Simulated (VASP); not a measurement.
# CaIr2 (Fd-3m) in VASP: further runs, part 2 of 2

VASP 6.6.1.

## (3) Single point, PBEsol (18.52 Å³/atom)

This run uses another cell than the first one, of 18.52 Å³/atom.

Input file INCAR:

```
SYSTEM = CaIr2
PREC = Accurate
ENCUT = 520
EDIFF = 1E-6
ISMEAR = 0
SIGMA = 0.1
LREAL = .FALSE.
LASPH = .TRUE.
NELM = 60
ALGO = Fast
ISIF = 2
LWAVE = .FALSE.
LCHARG = .FALSE.
GGA = PS
NBANDS = 37
```

Input file KPOINTS:

```
regular mesh
0
G
  8 8 8
  0 0 0
```

Input file POSCAR:

```
CaIr2
1.0
    0.0000000000      3.8157229062      3.8157229062
    3.8157229062      0.0000000000      3.8157229062
    3.8157229062      3.8157229062      0.0000000000
Ca Ir
2 4
Direct
    0.2500000000      0.2500000000      0.2500000000
    0.0000000000      0.0000000000      0.0000000000
    0.6250000000      0.6250000000      0.6250000000
    0.1250000000      0.6250000000      0.6250000000
    0.6250000000      0.1250000000      0.6250000000
    0.6250000000      0.6250000000      0.1250000000
```

Potentials or basis: VASP PAW PBE potentials, release 64 (Ca_sv, Ir).

Run with:

```console
> cat potpaw_PBE.64/Ca_sv/POTCAR potpaw_PBE.64/Ir/POTCAR > POTCAR
> mpirun -np 1 vasp_std > vasp.out
```

OUTCAR:

```text
SYSTEM = CaIr2
   PREC = Accurate
   ENCUT = 520
   EDIFF = 1E-6
   ISMEAR = 0
   LREAL = .FALSE.
   LASPH = .TRUE.
   NELM = 60
   ISIF = 2
   GGA = PS

 ion  position               nearest neighbor table
   1  0.250  0.250  0.250-   4 3.16   5 3.16   6 3.16   3 3.16   4 3.16   5 3.16   3 3.16   4 3.16
                             6 3.16   3 3.16   5 3.16   6 3.16
   2  0.000  0.000  0.000-   3 3.16   5 3.16   6 3.16   3 3.16   4 3.16   6 3.16   3 3.16   4 3.16
                             5 3.16   4 3.16   5 3.16   6 3.16
   3  0.625  0.625  0.625-   4 2.70   5 2.70   6 2.70   6 2.70   5 2.70   4 2.70   2 3.16   1 3.16
                             2 3.16   1 3.16   2 3.16   1 3.16
   4  0.125  0.625  0.625-   3 2.70   6 2.70   5 2.70   3 2.70   5 2.70   6 2.70   1 3.16   2 3.16
                             1 3.16   2 3.16   1 3.16   2 3.16
   5  0.625  0.125  0.625-   3 2.70   6 2.70   3 2.70   4 2.70   6 2.70   4 2.70   1 3.16   1 3.16
                             2 3.16   1 3.16   2 3.16   2 3.16
   6  0.625  0.625  0.125-   3 2.70   3 2.70   4 2.70   5 2.70   5 2.70   4 2.70   1 3.16   2 3.16
                             2 3.16   1 3.16   2 3.16   1 3.16

  LATTYP: Found a face centered cubic cell.
 ALAT       =     7.6314458124

  Lattice vectors:

 A1 = (   0.0000000000,   3.8157229062,   3.8157229062)
 A2 = (   3.8157229062,   0.0000000000,   3.8157229062)
 A3 = (   3.8157229062,   3.8157229062,   0.0000000000)

Analysis of symmetry for initial positions (statically):
=====================================================================
 Subroutine PRICEL returns:
 Original cell was already a primitive cell.

 Routine SETGRP: Setting up the symmetry group for a
 face centered cubic supercell.

 Subroutine GETGRP returns: Found 48 space group operations
 (whereof 24 operations were pure point group operations)
 out of a pool of 48 trial point group operations.

The static configuration has the point symmetry T_d .
 The point group associated with its full space group is O_h .

Analysis of symmetry for dynamics (positions and initial velocities):
=====================================================================
 Subroutine PRICEL returns:
 Original cell was already a primitive cell.

 Routine SETGRP: Setting up the symmetry group for a
 face centered cubic supercell.

 Subroutine GETGRP returns: Found 48 space group operations
 (whereof 24 operations were pure point group operations)
 out of a pool of 48 trial point group operations.

The dynamic configuration has the point symmetry T_d .
 The point group associated with its full space group is O_h .

 Subroutine INISYM returns: Found 48 space group operations
 (whereof 24 operations are pure point group operations),
 and found     1 'primitive' translations

----------------------------------------------------------------------------------------

                                     Primitive cell

  volume of cell :     111.1119

  direct lattice vectors                    reciprocal lattice vectors
     0.000000000  3.815722906  3.815722906    -0.131036769  0.131036769  0.131036769
     3.815722906  0.000000000  3.815722906     0.131036769 -0.131036769  0.131036769
     3.815722906  3.815722906  0.000000000     0.131036769  0.131036769 -0.131036769

  length of vectors
     5.396247084  5.396247084  5.396247084     0.226962341  0.226962341  0.226962341

  position of ions in fractional coordinates (direct lattice)
     0.250000000  0.250000000  0.250000000
     0.000000000  0.000000000  0.000000000
     0.625000000  0.625000000  0.625000000
[... 43 lines left out ...]
  0.250000  0.000000  0.000000      8.000000
  0.375000  0.000000  0.000000      8.000000
  0.500000  0.000000  0.000000      4.000000
  0.125000  0.125000  0.000000      6.000000
[... 16 lines left out ...]
  0.500000  0.250000  0.125000     48.000000
 -0.375000  0.250000  0.125000     24.000000
 [... further k-points ...]
   k-points           NKPTS =     29   k-points in BZ     NKDIM =     29   number of bands    NBANDS=     37
   number of dos      NEDOS =    301   number of ions     NIONS =      6
   total plane-waves  NPLWV =  64000
   dimension x,y,z NGX =    40 NGY =   40 NGZ =   40
   dimension x,y,z NGXF=    80 NGYF=   80 NGZF=   80
   ions per type =               2   4
   NGX,Y,Z   is equivalent  to a cutoff of  12.32, 12.32, 12.32 a.u.
   NGXF,Y,Z  is equivalent  to a cutoff of  24.65, 24.65, 24.65 a.u.
 SYSTEM =  CaIr2
   PREC   = accura    normal or accurate (medium, high low for compatibility)
   ISTART =      0    job   : 0-new  1-cont  2-samecut
   ICHARG =      2    charge: 1-file 2-atom 10-const
   ISPIN  =      1    spin polarized calculation?
   LNONCOLLINEAR =      F non collinear calculations
   LSORBIT =      F    spin-orbit coupling
   LASPH  =      T    aspherical Exc in radial PAW
   ENCUT  =  520.0 eV  38.22 Ry    6.18 a.u.  10.03 10.03 10.03*2*pi/ulx,y,z
   NELM   =     60;   NELMIN=  2; NELMDL= -5     # of ELM steps
   EDIFF  = 0.1E-05   stopping-criterion for ELM
   LREAL  =      F    real-space projection
   EDIFFG = 0.1E-04   stopping-criterion for IOM
   NSW    =      0    number of steps for IOM
   IBRION =     -1    ionic relax: 0-MD 1-quasi-New 2-CG
   NFREE  =      0    steps in history (QN), initial steepest desc. (CG)
   ISIF   =      2    stress and relaxation
   ISYM   =      2    0-nonsym 1-usesym 2-fastsym
   POTIM  = 0.5000    time-step for ionic-motion
   TEBEG  =    0.0;   TEEND  =   0.0 temperature during run
   PSTRESS=    0.0 pullay stress
   NELECT =      56.0000    total number of electrons
   NUPDOWN=      -1.0000    fix difference up-down
   EMIN   =  10.00;   EMAX   =-10.00  energy-range for DOS
   EFERMI =   0.00;   METHOD = LEGACY
   ISMEAR =     0;   SIGMA  =   0.10  broadening in eV -4-tet -1-fermi 0-gaus
   EFERMI_NEDOS =   21; number of points for ismear=-14 and -15
   IALGO  =     68    algorithm
   IMIX   =      4    mixing-type and parameters
     AMIX     =   0.40;   BMIX     =  1.00
     AMIX_MAG =   1.60;   BMIX_MAG =  1.00
  volume/ion in A,a.u.               =      18.52       124.97
  Fermi-wavevector in a.u.,A,eV,Ry     =   1.302819  2.461971 23.093669  1.697337
  Thomas-Fermi vector in A             =   2.433862
   LORBIT       =      0    0 simple, 1 ext, 2 COOP (PROOUT), +10 PAW based schemes
   GGA     = PS    functional components
   LHFCALC =     F    Hartree Fock is set to
   AEXX    =    0.0000 exact exchange contribution
   IVDW    =     0    specifies the selected vdW correction
   LEPSILON=     F    determine dielectric tensor
   LRPA    =     F    only Hartree local field effects (RPA)
 non-spin polarized calculation
 RMM-DIIS sequential band-by-band and
 Gauss-broadening in eV      SIGMA  =   0.10
  energy-cutoff  :      520.00
  volume of cell :      111.11
 maximum number of plane-waves:      3028
   NGX = 21   NGY = 21   NGZ = 21

 number of electron      56.0000010 magnetization

 Free energy of the ion-electron system (eV)
  ---------------------------------------------------
  ext. energy  EPLUGINS =         0.00000000
  ---------------------------------------------------
  free energy    TOTEN  =       -45.90034317 eV

  energy without entropy =      -45.86843300  energy(sigma->0) =      -45.88438809

 E-fermi :   5.9082     XC(G=0): -11.8785

 val. band max:        5.9080151865   @ k =   0.5000   0.0000   0.0000
 cond. band min:       5.9204449081   @ k =  -0.3750   0.2500   0.1250
 fundamental gap:      0.0124297216
 Fermi energy:         5.9081723481

 k-point     1 :       0.0000    0.0000    0.0000
  band No.  band energies     occupation
      1     -33.6569      2.00000
      2     -33.5738      2.00000
      3     -14.8959      2.00000
      4     -14.8959      2.00000
      5     -14.8959      2.00000
      6     -14.6830      2.00000
[... 949 lines left out ...]
     36       9.7540      0.00000
     37      10.5991      0.00000

 [... further k-points ...]
[... 5 lines left out ...]
  --------------------------------------------------------------------------------------
  -------------------------------------------------------------------------------------
  Total       -6.2920778     -6.2920778     -6.2920778      0.0000000      0.0000000      0.0000000
  in kB      -90.7285941    -90.7285941    -90.7285941      0.0000000      0.0000000      0.0000000
  external PRESSURE =     -90.7285941 kB  Pullay stress =       0.0000000 kB

 VOLUME and BASIS-vectors are now :
 -----------------------------------------------------------------------------
  energy-cutoff  :      520.00
  volume of cell :      111.11
      direct lattice vectors                 reciprocal lattice vectors
     0.000000000  3.815722906  3.815722906    -0.131036769  0.131036769  0.131036769
     3.815722906  0.000000000  3.815722906     0.131036769 -0.131036769  0.131036769
     3.815722906  3.815722906  0.000000000     0.131036769  0.131036769 -0.131036769

 POSITION                                       TOTAL-FORCE (eV/Angst)
 -----------------------------------------------------------------------------------
      1.90786      1.90786      1.90786        -0.000000     -0.000000     -0.000000
      0.00000      0.00000      0.00000         0.000000      0.000000      0.000000
      4.76965      4.76965      4.76965         0.000000     -0.000000     -0.000000
      4.76965      2.86179      2.86179         0.000000     -0.000000     -0.000000
      2.86179      4.76965      2.86179         0.000000     -0.000000     -0.000000
      2.86179      2.86179      4.76965         0.000000     -0.000000     -0.000000
 -----------------------------------------------------------------------------------
    total drift:                                0.000000      0.000000      0.000000

  FREE ENERGIE OF THE ION-ELECTRON SYSTEM (eV)
  ---------------------------------------------------
  free  energy   TOTEN  =       -45.9003431732 eV

  energy  without entropy=      -45.8684330000  energy(sigma->0) =      -45.88438809
```

Wall time 4.5 min (1 thread of Intel Xeon Platinum 8259CL at 2.50GHz (Skylake/Cascade Lake), shared host); peak memory 0.3 GiB.

What came out:

- Free energy: -45.9003 eV
- Pressure: -9.1 GPa
- Band gap on the k mesh: zero (bands 28 and 29 overlap by 1.20 eV)

Caveat: the cell stands under tension; the PAW data sets were made with another functional, which shifts forces and pressure a little; spin-orbit coupling is left out, which moves the levels of the heavy elements.

## (4) Single point, PBEsol (19.22 Å³/atom)

This run uses another cell than the first one, of 19.22 Å³/atom.

Input file INCAR:

```
SYSTEM = CaIr2
  PREC = Accurate
  ENCUT = 520
  EDIFF = 1E-7
  ISMEAR = 0
  SIGMA = 0.1
  LREAL = .FALSE.
  LASPH = .TRUE.
  NELM = 60
  ALGO = Fast
  ISIF = 2
  LWAVE = .FALSE.
  LCHARG = .FALSE.
  GGA = PS
  NBANDS = 37
```

KPOINTS is that of step 3.

Changes to POSCAR since step 3:

```diff
@@ -2,5 +2,5 @@
 1.0
-    0.0000000000      3.8157229062      3.8157229062
-    3.8157229062      0.0000000000      3.8157229062
-    3.8157229062      3.8157229062      0.0000000000
+    0.0000000000      3.8631280379      3.8631280379
+    3.8631280379      0.0000000000      3.8631280379
+    3.8631280379      3.8631280379      0.0000000000
 Ca Ir
```

Run with:

```console
> cat potpaw_PBE.64/Ca_sv/POTCAR potpaw_PBE.64/Ir/POTCAR > POTCAR
> mpirun -np 1 vasp_std > vasp.out
```

Run time: 5.9 min. Hardware: 1 thread of Intel Xeon Platinum 8259CL at 2.50GHz (Skylake/Cascade Lake), shared host; peak memory 0.32 GiB.

Results (log left out):

```
Free energy            : -45.6002 eV
Pressure               : -13.8 GPa
Band gap on the k mesh : zero (bands 28 and 29 overlap by 1.21 eV)
```

Levels at points of the mesh, in eV from the Fermi level:
| k point | band 24 | band 25 | band 26 | band 27 | band 28 | band 29 | band 30 | band 31 | band 32 | band 33 |
| --- | --- | --- | --- | --- | --- | --- | --- | --- | --- | --- |
| (0.00, 0.00, 0.00) | -0.21 | -0.13 | -0.13 | 1.06 | 1.06 | 1.06 | 1.24 | 1.28 | 1.28 | 2.18 |
| (0.50, 0.00, 0.00) | -1.87 | -0.37 | -0.37 | -0.30 | 0.00 | 0.00 | 1.75 | 2.18 | 2.41 | 2.41 |
| (0.50, 0.50, 0.00) | -1.94 | -1.60 | -1.60 | -0.29 | -0.29 | -0.14 | -0.14 | 1.66 | 1.66 | 3.54 |

Caveat: the cell stands under tension; the PAW data sets were made with another functional, which shifts forces and pressure a little; spin-orbit coupling is left out, which moves the levels of the heavy elements.

## (5) Overview

| cell | further INCAR settings | gap on the mesh (eV) | pressure (GPa) |
| --- | --- | --- | --- |
| a = 5.292 Å, angles 60.0°, 6 atoms | ALGO = Fast; EDIFF = 1e-06; NBANDS = 37 | none | 0.5 |
| a = 5.396 Å, angles 60.0°, 6 atoms | ALGO = Fast; EDIFF = 1e-06; NBANDS = 37 | none | -9.1 |
| a = 5.463 Å, angles 60.0°, 6 atoms | ALGO = Fast; EDIFF = 1e-07; NBANDS = 37 | none | -13.8 |

Alike in all rows: task single point; level PBEsol; potentials or basis VASP PAW PBE potentials, release 64 (Ca_sv, Ir); no spin polarisation; k mesh 8 × 8 × 8; cutoff (eV) 520; smearing gaussian 0.1 eV.

Caveats: the PAW data sets were made with another functional, which shifts forces and pressure a little; spin-orbit coupling is left out, which moves the levels of the heavy elements; the cell stands under tension (at least some runs).

Total energies depend on the potentials used, so only differences within one code and one set of settings carry meaning.
